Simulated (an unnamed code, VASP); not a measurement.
# Cross-check of CsCl between VASP and the unnamed code, part 2 of 2

Aim: how closely do two programs agree when they are given the same cell, functional and k mesh? The cell is taken from a series of runs on this material, whose earlier steps may have relaxed, scaled, displaced or heated it; both programs get it as it stands.

VASP 6.6.1 and the unnamed code.

So far: The starting structure; VASP: relaxation of cell and atoms, LDA; the unnamed code: relaxation of cell and atoms, LDA; Comparison.

## Step 5: VASP: zone-centre phonons, LDA

Level of this step: LDA; plane waves and PAW (Cs_sv, Cl) (VASP).

Second derivatives magnify differences that forces hide, and they need a tight electronic threshold.

Contents of INCAR:

```
SYSTEM = CsCl
PREC = Accurate
ENCUT = 500
EDIFF = 1E-08
NELM = 120
ISMEAR = 0
SIGMA = 0.01
LREAL = .FALSE.
ALGO = Normal
GGA = PW92
NBANDS = 14
LORBIT = 11
LWAVE = .FALSE.
LCHARG = .FALSE.
ISIF = 2
IBRION = 8
LEPSILON = .TRUE.
LASPH = .TRUE.
GGA_COMPAT = .FALSE.
EFERMI = MIDGAP
```

Contents of POSCAR:

```
CsCl
1.0
    3.9679830497      0.0000000000      0.0000000000
    0.0000000000      3.9679830497      0.0000000000
    0.0000000000      0.0000000000      3.9679830497
Cs Cl
1 1
Direct
    0.0000000000      0.0000000000      0.0000000000
    0.5000000000      0.5000000000      0.5000000000
```

Contents of KPOINTS:

```
Automatic mesh
0
Gamma
6 6 6
0 0 0
```

PAW data sets: Cs_sv and Cl (LDA family, release 64).

The run is started by

```
$ mpirun -np 1 vasp_std
```

Output:

```text
[banner, memory and clock lines left out]
running    1 mpi-ranks, on    1 nodes
[...]
[... a notice as in an earlier step ...]

 LDA part: xc-table for (Slater(with rela. corr.)+PW92), standard interpolation
 POSCAR, INCAR and KPOINTS ok, starting setup
[...]
entering main loop
       N       E                     dE             d eps       ncg     rms          rms(c)
DAV:   1     0.869744031626E+02    0.86974E+02   -0.68707E+03   560   0.975E+02
DAV:   2    -0.154219407007E+01   -0.88517E+02   -0.81168E+02   810   0.169E+02
DAV:   3    -0.761986112582E+01   -0.60777E+01   -0.60573E+01   764   0.489E+01
DAV:   4    -0.766889393743E+01   -0.49033E-01   -0.49028E-01   662   0.543E+00
[...]
DAV:  13    -0.730333051865E+01   -0.42587E-09   -0.13489E-07   626   0.249E-03    0.117E-03
DAV:  14    -0.730333049891E+01    0.19743E-07   -0.54261E-08   650   0.145E-03    0.183E-04
DAV:  15    -0.730333049899E+01   -0.82991E-10   -0.31637E-09   316   0.380E-04
   1 F= -.73033305E+01 E0= -.73033305E+01  d E =0.000000E+00
[...]
RMM:  11    -0.170780248417E+00   -0.49535E-08   -0.31201E-09  1777   0.411E-06    0.405E-07
 first order change of Fermi-energy   0.61806E-04
 force on displaced ion       1 direction 1 :  -1.306   0.000  -0.000
 Born effective charge ion    1 direction 1 :   1.348   0.000   0.000
 Linear response progress:
  Degree of freedom:   2/  2
       N       E                     dE             d eps       ncg     rms          rms(c)
RMM:   1    -0.193567526475E+00   -0.19357E+00    0.74672E-03  2320   0.225E+00
RMM:   2    -0.193430845895E+00    0.13668E-03   -0.21324E-03  1769   0.247E-01    0.541E-02
RMM:   3    -0.193923416814E+00   -0.49257E-03   -0.11767E-04  1683   0.498E-02    0.268E-02
RMM:   4    -0.194410419020E+00   -0.48700E-03   -0.82728E-05  1684   0.359E-02    0.105E-02
[...]
RMM:   9    -0.194390660388E+00   -0.48904E-06    0.36432E-10  1884   0.588E-05    0.239E-05
RMM:  10    -0.194390199733E+00    0.46066E-06    0.40981E-09  1796   0.341E-05    0.813E-06
RMM:  11    -0.194390197447E+00    0.22863E-08   -0.13379E-08  1756   0.647E-06    0.198E-06
 first order change of Fermi-energy   0.84247E-03
 force on displaced ion       2 direction 1 :  -1.321  -0.000   0.000
 Born effective charge ion    2 direction 1 :  -1.348   0.000   0.000
 Born effective charges drift removed
 Linear response finished
```

Parts of OUTCAR (step 5):

```text
  Total        0.0518868      0.0518868      0.0518868      0.0000000      0.0000000     -0.0000000
  in kB        1.3306330      1.3306330      1.3306330      0.0000000      0.0000000     -0.0000000
  external PRESSURE =       1.3306330 kB  Pullay stress =       0.0000000 kB

 POSITION                                       TOTAL-FORCE (eV/Angst)
 -----------------------------------------------------------------------------------
      0.00000      0.00000      0.00000         0.000000      0.000000      0.000000
      1.98399      1.98399      1.98399         0.000000      0.000000      0.000000
 -----------------------------------------------------------------------------------
    total drift:                                0.000000      0.000000     -0.000000

 MACROSCOPIC STATIC DIELECTRIC TENSOR (including local field effects in DFT)
 ------------------------------------------------------
           3.158590     0.000000     0.000000
           0.000000     3.158590     0.000000
          -0.000000     0.000000     3.158590
 ------------------------------------------------------

 MACROSCOPIC STATIC DIELECTRIC TENSOR IONIC CONTRIBUTION
 ------------------------------------------------------
           4.006335    -0.000000     0.000000
          -0.000000     4.006335     0.000000
           0.000000     0.000000     4.006335
 ------------------------------------------------------

[... 1 part as in an earlier step ...]

[... 1 further part left out ...]
```

## Step 6: unnamed code: zone-centre phonons, LDA

The same cell, functional (in two slightly different forms) and mesh now go to the unnamed code.

The cell is taken from a series of runs on this material, whose earlier steps may have relaxed, scaled, displaced or heated it; both programs get it as it stands.

Contents of input.yaml:

```yaml
crystal:
  lattice:
    - [3.9679830497, 0.0, 0.0]
    - [0.0, 3.9679830497, 0.0]
    - [0.0, 0.0, 3.9679830497]
  atoms:
    - { symbol: Cs, position: [0.0, 0.0, 0.0] }
    - { symbol: Cl, position: [0.5, 0.5, 0.5] }
kpoints:
  mp_grid: { grid: [6, 6, 6] }
hamiltonian:
  xc: lda
  pseudopotentials: { kind: nc, accuracy: standard }
scf:
  occupations: { method: fixed }
output:
  eigenvalues: true
basis:
  ecutwfc: 653.073
phonons:
  method: dfpt
  dielectric: true
  rigid_motions: translations
```

The run is started by

```
$ dft run input.yaml --threads 2 --pin off --max-ram 4096MiB --backend cpu --events-out ev --progress --plain --runs-dir out
```

Output:

```text
[...]
Crystal: 2 atoms, lattice volume = 62.475 Å³
Basis set: ecut = 653.073 eV, 2373 PW (Γ), exchange–correlation on 72×72×72 points (8 copies of the dense FFT grid, shifted against one another)
Bands: 12, of which v1, the nominal top of the filled ones, is band 8 counted from 1 (7 counted from 0)
Symmetry: 48 space group operations
[...]
optical modes at Γ + LO–TO along q̂ = [1.0000, 0.0000, 0.0000]:
      ω (cm⁻¹)  modes    IR ((D/Å)²/amu)
[...]
optical modes at Γ + LO–TO along q̂ = [0.0000, 1.0000, 0.0000]:
      ω (cm⁻¹)  modes    IR ((D/Å)²/amu)
        111.54      2             3.0117
        169.41      1             1.5059
  optical modes at Γ + LO–TO along q̂ = [0.0000, 0.0000, 1.0000]:
      ω (cm⁻¹)  modes    IR ((D/Å)²/amu)
        111.54      2             3.0117
        169.41      1             1.5059
[key lines of the parts left out:]
SCF converged after 9 iterations
Free energy (F): -1088.093878 eV
Fermi energy:    3.852842 eV
```

Wall time 29 s (2 threads of Arm Neoverse N1, shared host); peak memory 0.49 GiB.

## Step 7: Comparison

What differs besides the data sets and the points named for the pairs above, as far as they apply: fixed occupations in the unnamed code, narrow Gaussian smearing in VASP; VASP's response is taken on the typed mesh, the unnamed code refines its own for the field response alone. Total energies have different zeros and are not compared.

The two programs side by side:

| quantity | unnamed code | VASP | difference |
| --- | --- | --- | --- |
| ε∞ xx | 3.16 | 3.16 | +0.10 % |
| ε∞ yy | 3.16 | 3.16 | +0.10 % |
| ε∞ zz | 3.16 | 3.16 | +0.10 % |
| Born charge of Cs1 (mean of the diagonal) (e) | 1.35 | 1.35 | 0.00 |
| Born charge of Cl2 (mean of the diagonal) (e) | -1.35 | -1.35 | 0.00 |
| optical mode 1 to 3 (cm⁻¹) | 111.5 | 113.1 | -1.42 % |

Modes are paired by rising frequency, not by their patterns, so a pair may set unlike modes beside each other; they are those without the splitting of longitudinal modes.

## Step 8: What came out

```
difference in volume (relaxation of cell and atoms, LDA)                                                          : -0.48 %
r.m.s. difference of the optical zone-centre modes, each program's sorted by frequency (zone-centre phonons, LDA) : 1.6 cm⁻¹
difference in optical mode 1 to 3 (zone-centre phonons, LDA)                                                      : -1.4 %
```

In words: The difference in volume is -0.48 % (relaxation of cell and atoms, LDA), within the 1.2 % picked in this series as the mark of a large difference, as far as the stopping tolerances let one tell. Among the rows given in per cent, the largest difference of the zone-centre phonons, LDA pair is in optical mode 1 to 3, -1.4 %. How closely two codes agree says nothing of how well the functional describes the real material.

[Lines on the potential files, build, host, timing and source positions are cut from VASP's logs without a mark.]

[Logs are printed without paths, hosts, clocks, repeated set-up lines and the standing remarks that a program may print on its own settings, such as how far it seeks lower states.]

[Hosts, paths, dates, database ids (printed as entryN), source tags and the programs' standing remarks are cut or masked in the printed files.]

[VASP runs that did not converge can be left out without a line of their own.]
